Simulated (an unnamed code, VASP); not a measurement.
# BN (Qingsongite): VASP beside the unnamed code, part 2 of 3

Aim: how closely do two programs agree when they are given the same cell, functional and k mesh?

VASP 6.6.1 and the unnamed code.

So far: The structure; the unnamed code: zone-centre phonons, PBEsol.

## Step 3: VASP: zone-centre phonons, PBEsol

Level of this step: PBEsol; plane waves and PAW (N, B) (VASP).

The same cell, functional and mesh now go to VASP, with its own data sets and cutoff.

Lines of VASP's logs that name or quote its potential files are left out.

The input, INCAR:

```
SYSTEM = BN
PREC = Accurate
ENCUT = 520
EDIFF = 1E-08
NELM = 100
ISMEAR = 0
SIGMA = 0.03
LREAL = .FALSE.
ALGO = Normal
GGA = PS
NBANDS = 10
LORBIT = 11
LWAVE = .FALSE.
LCHARG = .FALSE.
KPAR = 8
IBRION = 8
LEPSILON = .TRUE.
LPEAD = .TRUE.
ISIF = 2
```

The input, POSCAR:

```
BN
1.0
    0.0000000000      1.8037906648      1.8037906648
    1.8037906648      0.0000000000      1.8037906648
    1.8037906648      1.8037906648      0.0000000000
N B
1 1
Direct
    0.7500000000      0.7500000000      0.7500000000
    0.0000000000      0.0000000000      0.0000000000
```

The input, KPOINTS:

```
Automatic mesh
0
Gamma
14 14 14
0 0 0
```

PAW data sets: N and B (PBE family, release 64).

Started as:

```bash
$ mpirun -np 8 vasp_std
```

Numbers of over 12 decimals in the logs are rounded to 6 here.

Log:

```text
[banner, memory and clock lines left out]
running    8 mpi-ranks, on    1 nodes
 distrk:  each k-point on    1 cores,    8 groups
 distr:  one band on    1 cores,    1 groups

 POSCAR found type information on POSCAR N B
 POSCAR found :  2 types and       2 ions
|                                                                             |
|           W    W    AA    RRRRR   N    N  II  N    N   GGGG   !!!           |
|           W    W   A  A   R    R  NN   N  II  NN   N  G    G  !!!           |
|           W    W  A    A  R    R  N N  N  II  N N  N  G       !!!           |
|           W WW W  AAAAAA  RRRRR   N  N N  II  N  N N  G  GGG   !            |
|           WW  WW  A    A  R   R   N   NN  II  N   NN  G    G                |
|           W    W  A    A  R    R  N    N  II  N    N   GGGG   !!!           |
|                                                                             |
|     For optimal performance we recommend to set                             |
|       NCORE = 2 up to number-of-cores-per-socket                            |
|     NCORE specifies how many cores store one orbital (NPAR=cpu/NCORE).      |
|     This setting can greatly improve the performance of VASP for DFT.       |
|     The default, NCORE=1 might be grossly inefficient on modern             |
|     multi-core architectures or massively parallel machines. Do your        |
|     Unfortunately you need to use the default for GW and RPA                |
|     calculations (for HF NCORE is supported but not extensively tested      |
|     yet).                                                                   |
|                                                                             |

|                                                                             |
|               ----> ADVICE to this user running VASP <----                  |
|                                                                             |
|     You enforced a specific xc type in the INCAR file but a different       |
|     [... a line on the potential file left out ...]
|     I HOPE YOU KNOW WHAT YOU ARE DOING!                                     |
|                                                                             |

 LDA part: xc-table for (Slater+PW92), standard interpolation
 POSCAR, INCAR and KPOINTS ok, starting setup
 FFT: planning ... GRIDC
 FFT: planning ... GRID_SOFT
 FFT: planning ... GRID
 WAVECAR not read
 entering main loop
       N       E                     dE             d eps       ncg     rms          rms(c)
DAV:   1     0.858090050548E+01    0.85809E+01   -0.50702E+03  2146   0.797E+02
DAV:   2    -0.188211752443E+02   -0.27402E+02   -0.26643E+02  2502   0.171E+02
DAV:   3    -0.193009591589E+02   -0.47978E+00   -0.47897E+00  2438   0.199E+01
DAV:   4    -0.193015855543E+02   -0.62640E-03   -0.62638E-03  2254   0.764E-01
DAV:   5    -0.193015861360E+02   -0.58170E-06   -0.58158E-06  2386   0.242E-02    0.659E+00
DAV:   6    -0.184532693706E+02    0.84832E+00   -0.27557E+00  2210   0.103E+01    0.329E+00
DAV:   7    -0.183675462622E+02    0.85723E-01   -0.10153E-01  2278   0.271E+00    0.188E+00
DAV:   8    -0.183468847033E+02    0.20662E-01   -0.35222E-02  2338   0.137E+00    0.182E-01
DAV:   9    -0.183468875916E+02   -0.28883E-05   -0.78813E-04  2244   0.256E-01    0.772E-02
DAV:  10    -0.183469050247E+02   -0.17433E-04   -0.61358E-05  2342   0.731E-02    0.129E-02
DAV:  11    -0.183469068035E+02   -0.17788E-05   -0.49279E-06  2344   0.173E-02    0.819E-03
DAV:  12    -0.183469067873E+02    0.16260E-07   -0.12540E-06  2358   0.787E-03    0.335E-04
DAV:  13    -0.183469067835E+02    0.37167E-08   -0.14279E-08  1822   0.129E-03
   1 F= -.18346907E+02 E0= -.18346907E+02  d E =-.453389E-27
 Linear response reoptimize wavefunctions to high precision
DAV:   1    -0.183469067908E+02   -0.72587E-08   -0.95337E-10  1574   0.261E-04
DAV:   2    -0.183469067908E+02   -0.23533E-10   -0.33548E-11  1138   0.756E-05
 Linear response to external field (no local field effect), progress :
  Direction:   1
       N       E                     dE             d eps       ncg     rms          rms(c)
RMM:   1    -0.143843521093E+00   -0.14384E+00   -0.45173E-01  1155   0.208E+00
RMM:   2    -0.144524879508E+00   -0.68136E-03   -0.43727E-04  1248   0.191E-01
RMM:   3    -0.144526217093E+00   -0.13376E-05   -0.78472E-07  1248   0.707E-03
RMM:   4    -0.144526218729E+00   -0.16360E-08   -0.29044E-09  1046   0.375E-04
 change of polarisation eV/A/(eV/A) component  1 :     0.289     0.123     0.032
 dielectric tensor                  component  1 :     5.456     1.902     0.495
 Linear response to external field (no local field effect), progress :
  Direction:   2
       N       E                     dE             d eps       ncg     rms          rms(c)
RMM:   1    -0.143656609245E+00   -0.14366E+00   -0.44611E-01  1169   0.205E+00
RMM:   2    -0.144234590639E+00   -0.57798E-03   -0.40910E-04  1248   0.184E-01
RMM:   3    -0.144235795694E+00   -0.12051E-05   -0.68034E-07  1248   0.655E-03
RMM:   4    -0.144235797861E+00   -0.21674E-08   -0.20208E-09  1015   0.341E-04
 change of polarisation eV/A/(eV/A) component  2 :     0.123     0.288    -0.041
 dielectric tensor                  component  2 :     1.902     5.447    -0.639
 Linear response to external field (no local field effect), progress :
  Direction:   3
[...]
RMM:   3    -0.770930290981E-01   -0.11678E-05   -0.55195E-07  1248   0.616E-03
RMM:   4    -0.770930315077E-01   -0.24095E-08   -0.15269E-09  1027   0.339E-04
 change of polarisation eV/A/(eV/A) component  3 :     0.032    -0.041     0.154
 dielectric tensor                  component  3 :     0.496    -0.640     3.377
 Linear response to external field, progress :
  Direction:   1
       N       E                     dE             d eps       ncg     rms          rms(c)
RMM:   1    -0.121359787024E+00   -0.12136E+00   -0.36967E-01  4754   0.193E+00
RMM:   2    -0.121949681341E+00   -0.58989E-03   -0.37528E-04  5136   0.179E-01    0.589E-01
RMM:   3    -0.119934467960E+00    0.20152E-02   -0.98425E-04 12719   0.238E-01    0.347E-01
RMM:   4    -0.124384436562E+00   -0.44500E-02   -0.14148E-03 15810   0.290E-01    0.392E-02
RMM:   5    -0.124962834760E+00   -0.57840E-03   -0.16521E-05 13464   0.340E-02    0.462E-03
RMM:   6    -0.124984065275E+00   -0.21231E-04   -0.59502E-08 14418   0.253E-03    0.240E-03
RMM:   7    -0.125000111691E+00   -0.16046E-04   -0.34552E-08 14168   0.192E-03    0.140E-04
RMM:   8    -0.125000499099E+00   -0.38741E-06   -0.15523E-09 11787   0.540E-05    0.417E-05
RMM:   9    -0.125000515340E+00   -0.16241E-07   -0.16497E-09 10942   0.617E-05    0.197E-06
 change of polarisation eV/A/(eV/A) component  1 :     0.235     0.041     0.025
 dielectric tensor                  component  1 :     4.616     0.637     0.384
 Linear response to external field, progress :
  Direction:   2
       N       E                     dE             d eps       ncg     rms          rms(c)
RMM:   1    -0.121359382381E+00   -0.12136E+00   -0.36966E-01  4754   0.193E+00
RMM:   2    -0.121949658689E+00   -0.59028E-03   -0.37937E-04  5136   0.179E-01    0.589E-01
RMM:   3    -0.119934481525E+00    0.20152E-02   -0.98494E-04 12718   0.238E-01    0.347E-01
RMM:   4    -0.124384568107E+00   -0.44501E-02   -0.14158E-03 15804   0.290E-01    0.392E-02
RMM:   5    -0.124962945153E+00   -0.57838E-03   -0.16529E-05 13474   0.340E-02    0.462E-03
RMM:   6    -0.124984180747E+00   -0.21236E-04   -0.58477E-08 14412   0.253E-03    0.240E-03
RMM:   7    -0.125000235212E+00   -0.16054E-04   -0.33040E-08 14159   0.192E-03    0.140E-04
RMM:   8    -0.125000618791E+00   -0.38358E-06   -0.24688E-10 11776   0.541E-05    0.421E-05
RMM:   9    -0.125000636913E+00   -0.18122E-07   -0.33195E-10 10945   0.619E-05    0.207E-06
 change of polarisation eV/A/(eV/A) component  2 :     0.027     0.235     0.029
 dielectric tensor                  component  2 :     0.412     4.616     0.452
 Linear response to external field, progress :
  Direction:   3
       N       E                     dE             d eps       ncg     rms          rms(c)
RMM:   1    -0.121359515909E+00   -0.12136E+00   -0.36966E-01  4754   0.193E+00
RMM:   2    -0.121949675901E+00   -0.59016E-03   -0.37548E-04  5136   0.179E-01    0.589E-01
RMM:   3    -0.119934491873E+00    0.20152E-02   -0.98428E-04 12717   0.238E-01    0.347E-01
RMM:   4    -0.124384563517E+00   -0.44501E-02   -0.14148E-03 15809   0.290E-01    0.392E-02
RMM:   5    -0.124962935434E+00   -0.57837E-03   -0.16521E-05 13464   0.340E-02    0.462E-03
RMM:   6    -0.124984182747E+00   -0.21247E-04   -0.59087E-08 14419   0.253E-03    0.240E-03
RMM:   7    -0.125000234216E+00   -0.16051E-04   -0.34410E-08 14164   0.192E-03    0.140E-04
RMM:   8    -0.125000619784E+00   -0.38557E-06   -0.14749E-09 11778   0.539E-05    0.420E-05
RMM:   9    -0.125000637736E+00   -0.17951E-07   -0.15674E-09 10955   0.618E-05    0.205E-06
 change of polarisation eV/A/(eV/A) component  3 :     0.023     0.043     0.235
 dielectric tensor                  component  3 :     0.354     0.666     4.616
 Linear response DOF=           2
 Linear response progress:
  Degree of freedom:   1/  2
       N       E                     dE             d eps       ncg     rms          rms(c)
RMM:   1    -0.231079902806E+00   -0.23108E+00    0.12117E-01 17571   0.329E+00
RMM:   2    -0.226588049711E+00    0.44919E-02   -0.26251E-03 13118   0.512E-01    0.219E-01
RMM:   3    -0.227557062994E+00   -0.96901E-03   -0.40126E-04 12747   0.153E-01    0.118E-01
RMM:   4    -0.229491247800E+00   -0.19342E-02   -0.36560E-04 12389   0.148E-01    0.227E-02
RMM:   5    -0.229526525248E+00   -0.35277E-04   -0.11844E-05 14200   0.269E-02    0.111E-03
RMM:   6    -0.229533008704E+00   -0.64835E-05   -0.48006E-07 13934   0.132E-03    0.507E-04
RMM:   7    -0.229529377959E+00    0.36307E-05   -0.33445E-08 14362   0.519E-04    0.483E-05
RMM:   8    -0.229529356556E+00    0.21403E-07    0.16156E-07 14030   0.410E-05    0.224E-05
RMM:   9    -0.229529255682E+00    0.10087E-06    0.16871E-07 14737   0.337E-05    0.178E-06
RMM:  10    -0.229529259261E+00   -0.35793E-08    0.16362E-07 12951   0.105E-05    0.703E-07
RMM:  11    -0.229529264990E+00   -0.57289E-08    0.14865E-07 10966   0.101E-05    0.625E-08
 first order change of Fermi-energy   0.15560E-03
 force on displaced ion       1 direction 1 : -24.764   0.000   0.000
 Born effective charge ion    1 direction 1 :  -1.892   0.000   0.000
 Linear response progress:
  Degree of freedom:   2/  2
       N       E                     dE             d eps       ncg     rms          rms(c)
RMM:   1    -0.407163390445E-01   -0.40716E-01   -0.22843E-02 21499   0.138E+00
RMM:   2    -0.356563686614E-01    0.50600E-02   -0.99887E-05 13174   0.293E-01    0.138E-01
RMM:   3    -0.356893350663E-01   -0.32966E-04    0.70994E-05 13762   0.716E-02    0.781E-02
RMM:   4    -0.359461422109E-01   -0.25681E-03    0.56338E-06 13741   0.817E-02    0.758E-03
RMM:   5    -0.359424434431E-01    0.36988E-05    0.21201E-05 14070   0.826E-03    0.105E-03
RMM:   6    -0.359416464149E-01    0.79703E-06   -0.37745E-06 14135   0.750E-04    0.409E-04
RMM:   7    -0.359393687739E-01    0.22776E-05   -0.58898E-06 14325   0.508E-04    0.540E-05
RMM:   8    -0.359394001199E-01   -0.31346E-07   -0.54702E-06 14402   0.457E-05    0.953E-06
RMM:   9    -0.359393368688E-01    0.63251E-07   -0.53617E-06 14798   0.167E-05    0.146E-06
RMM:  10    -0.359393048454E-01    0.32023E-07   -0.50203E-06 11760   0.857E-06    0.365E-07
RMM:  11    -0.359392988655E-01    0.59799E-08   -0.49826E-06  7965   0.800E-06    0.386E-08
 first order change of Fermi-energy  -0.41822E-05
 force on displaced ion       2 direction 1 : -24.767   0.000   0.000
 Born effective charge ion    2 direction 1 :   1.892   0.000   0.000
 Born effective charges drift removed
 Linear response finished
```

Parts of OUTCAR (step 3):

```text
ion  position               nearest neighbor table
   1  0.750  0.750  0.750-   2 1.56   2 1.56   2 1.56   2 1.56
   2  0.000  0.000  0.000-   1 1.56   1 1.56   1 1.56   1 1.56

  LATTYP: Found a face centered cubic cell.
 ALAT       =     3.6075813296

 Subroutine GETGRP returns: Found 24 space group operations
 (whereof 24 operations were pure point group operations)

The static configuration has the point symmetry T_d .

 Found    104 irreducible k-points:

   k-points           NKPTS =    104   k-points in BZ     NKDIM =    104   number of bands    NBANDS=     10

   dimension x,y,z NGX =    20 NGY =   20 NGZ =   20
   dimension x,y,z NGXF=    40 NGYF=   40 NGZF=   40

   ENCUT  =  520.0 eV  38.22 Ry    6.18 a.u.   4.74  4.74  4.74*2*pi/ulx,y,z

   NELECT =       8.0000    total number of electrons

 k-points in reciprocal lattice and weights: Automatic mesh
   0.00000000  0.00000000  0.00000000       0.000
   0.07142857  0.00000000  0.00000000       0.003
   0.14285714  0.00000000  0.00000000       0.003
   0.21428571  0.00000000  0.00000000       0.003
   0.28571429  0.00000000  0.00000000       0.003
   0.35714286  0.00000000  0.00000000       0.003
   0.42857143  0.00000000  0.00000000       0.003
   0.50000000  0.00000000  0.00000000       0.001
   0.07142857  0.07142857  0.00000000       0.002
[...]
-0.28571429  0.42857143  0.21428571       0.009
  -0.28571429  0.50000000  0.21428571       0.004

 average (electrostatic) potential at core
       1 -60.3265       2 -24.4076

  Total        0.0006358      0.0006358      0.0006358      0.0000000      0.0000000      0.0000000
  in kB        0.0867850      0.0867850      0.0867850      0.0000000      0.0000000      0.0000000
  external PRESSURE =       0.0867850 kB  Pullay stress =       0.0000000 kB

  energy-cutoff  :      520.00
  volume of cell :       11.74
      direct lattice vectors                 reciprocal lattice vectors
     0.000000000  1.803790665  1.803790665    -0.277194028  0.277194028  0.277194028
     1.803790665  0.000000000  1.803790665     0.277194028 -0.277194028  0.277194028
     1.803790665  1.803790665  0.000000000     0.277194028  0.277194028 -0.277194028

 POSITION                                       TOTAL-FORCE (eV/Angst)
 -----------------------------------------------------------------------------------
      2.70569      2.70569      2.70569        -0.000000     -0.000000     -0.000000
      0.00000      0.00000      0.00000         0.000000      0.000000      0.000000
 -----------------------------------------------------------------------------------
    total drift:                               -0.000000     -0.000000     -0.000000

 MACROSCOPIC STATIC DIELECTRIC TENSOR (including local field effects in DFT)
 ------------------------------------------------------
           4.615937     0.000000    -0.000000
          -0.000000     4.615937    -0.000000
          -0.000000     0.000000     4.615937
 ------------------------------------------------------

 PIEZOELECTRIC TENSOR (including local field effects)  for field in x, y, z        (C/m^2)
          XX          YY          ZZ          XY          YZ          ZX
  --------------------------------------------------------------------------------
  x     0.00000    -0.00000    -0.00000     0.00000     1.02104     0.00000
  y     0.00000    -0.00000    -0.00000     0.00000     0.00000     1.02104
  z    -0.00000    -0.00000    -0.00000     1.02104     0.00000     0.00000

 BORN EFFECTIVE CHARGES (including local field effects) (in |e|, cummulative output)
 ---------------------------------------------------------------------------------
 ion    1
    1    -1.89210     0.00000     0.00000
    2     0.00000    -1.89210     0.00000
    3     0.00000     0.00000    -1.89210
 ion    2
    1     1.89210     0.00000     0.00000
    2     0.00000     1.89210     0.00000
    3     0.00000     0.00000     1.89210

 Eigenvectors and eigenvalues of the dynamical matrix
 ----------------------------------------------------

   1 f  =   31.498606 THz   197.911578 2PiTHz 1050.680401 cm-1   130.267709 meV
             X         Y         Z           dx          dy          dz
      2.705686  2.705686  2.705686    -0.660064    0.000000    0.000000
      0.000000  0.000000  0.000000     0.751209    0.000000    0.000000

   2 f  =   31.498606 THz   197.911578 2PiTHz 1050.680401 cm-1   130.267709 meV
             X         Y         Z           dx          dy          dz
      2.705686  2.705686  2.705686     0.000000    0.660064    0.000000
      0.000000  0.000000  0.000000     0.000000   -0.751209    0.000000

   3 f  =   31.498606 THz   197.911578 2PiTHz 1050.680401 cm-1   130.267709 meV
             X         Y         Z           dx          dy          dz
      2.705686  2.705686  2.705686     0.000000    0.000000   -0.660064
      0.000000  0.000000  0.000000     0.000000    0.000000    0.751209

   4 f/i=    0.001011 THz     0.006352 2PiTHz    0.033720 cm-1     0.004181 meV
             X         Y         Z           dx          dy          dz
      2.705686  2.705686  2.705686     0.000000   -0.751209    0.000000
      0.000000  0.000000  0.000000     0.000000   -0.660064    0.000000

   5 f/i=    0.001011 THz     0.006352 2PiTHz    0.033720 cm-1     0.004181 meV
             X         Y         Z           dx          dy          dz
      2.705686  2.705686  2.705686     0.000000    0.000000    0.751209
      0.000000  0.000000  0.000000     0.000000    0.000000    0.660064

   6 f/i=    0.001011 THz     0.006352 2PiTHz    0.033720 cm-1     0.004181 meV
             X         Y         Z           dx          dy          dz
      2.705686  2.705686  2.705686    -0.751209    0.000000    0.000000
      0.000000  0.000000  0.000000    -0.660064    0.000000    0.000000

 MACROSCOPIC STATIC DIELECTRIC TENSOR IONIC CONTRIBUTION
 ------------------------------------------------------
           2.228573     0.000000     0.000000
           0.000000     2.228573     0.000000
           0.000000     0.000000     2.228573
 ------------------------------------------------------

 ELASTIC MODULI CONTR FROM IONIC RELAXATION (kBar)
 Direction    XX          YY          ZZ          XY          YZ          ZX
 --------------------------------------------------------------------------------
 XX           0.0000      0.0000      0.0000      0.0000      0.0000      0.0000
 YY           0.0000      0.0000      0.0000      0.0000      0.0000      0.0000
 ZZ           0.0000      0.0000      0.0000      0.0000      0.0000      0.0000
 XY           0.0000      0.0000      0.0000    -35.9991      0.0000      0.0000
 YZ           0.0000      0.0000      0.0000      0.0000    -35.9991      0.0000
 ZX           0.0000      0.0000      0.0000      0.0000      0.0000    -35.9991
 --------------------------------------------------------------------------------

 PIEZOELECTRIC TENSOR IONIC CONTR  for field in x, y, z        (C/m^2)
          XX          YY          ZZ          XY          YZ          ZX
  --------------------------------------------------------------------------------
  x     0.00000     0.00000     0.00000     0.00000    -0.26652     0.00000
  y     0.00000     0.00000     0.00000     0.00000     0.00000    -0.26652
  z     0.00000     0.00000     0.00000    -0.26652     0.00000     0.00000
```

Energies printed during the response cycles are not total energies of the cell.

## Step 4: Side by side

Known differences besides the PAW data sets themselves: the cutoff is 420 eV in the unnamed code and 520 eV in VASP; the unnamed code makes its cores anew for this functional, VASP keeps those of its PBE data sets; VASP leaves aspherical gradient terms in its spheres out (LASPH is not set), the unnamed code keeps them. Total energies have different zeros and are not compared.

Compared:

| quantity | unnamed code | VASP | difference |
| --- | --- | --- | --- |
| ε∞ xx | 4.63 | 4.62 | +0.38 % |
| ε∞ yy | 4.63 | 4.62 | +0.38 % |
| ε∞ zz | 4.63 | 4.62 | +0.38 % |
| Born charge of N1 (mean of the diagonal) (e) | -1.90 | -1.89 | -0.01 |
| Born charge of B2 (mean of the diagonal) (e) | 1.90 | 1.89 | +0.01 |
| mode 4 to 6 (cm⁻¹) | 1044.5 | 1050.7 | -0.59 % |

(Part 2 of 3 ends here.)

[Lines on the potential files, build, host, timing and source positions are cut from VASP's logs without a mark.]

[Logs are printed without paths, hosts, clocks, repeated set-up lines and the standing remarks that a program may print on its own settings, such as how far it seeks lower states.]

[Hosts, paths, dates, database ids (printed as entryN), source tags and the programs' standing remarks are cut or masked in the printed files.]
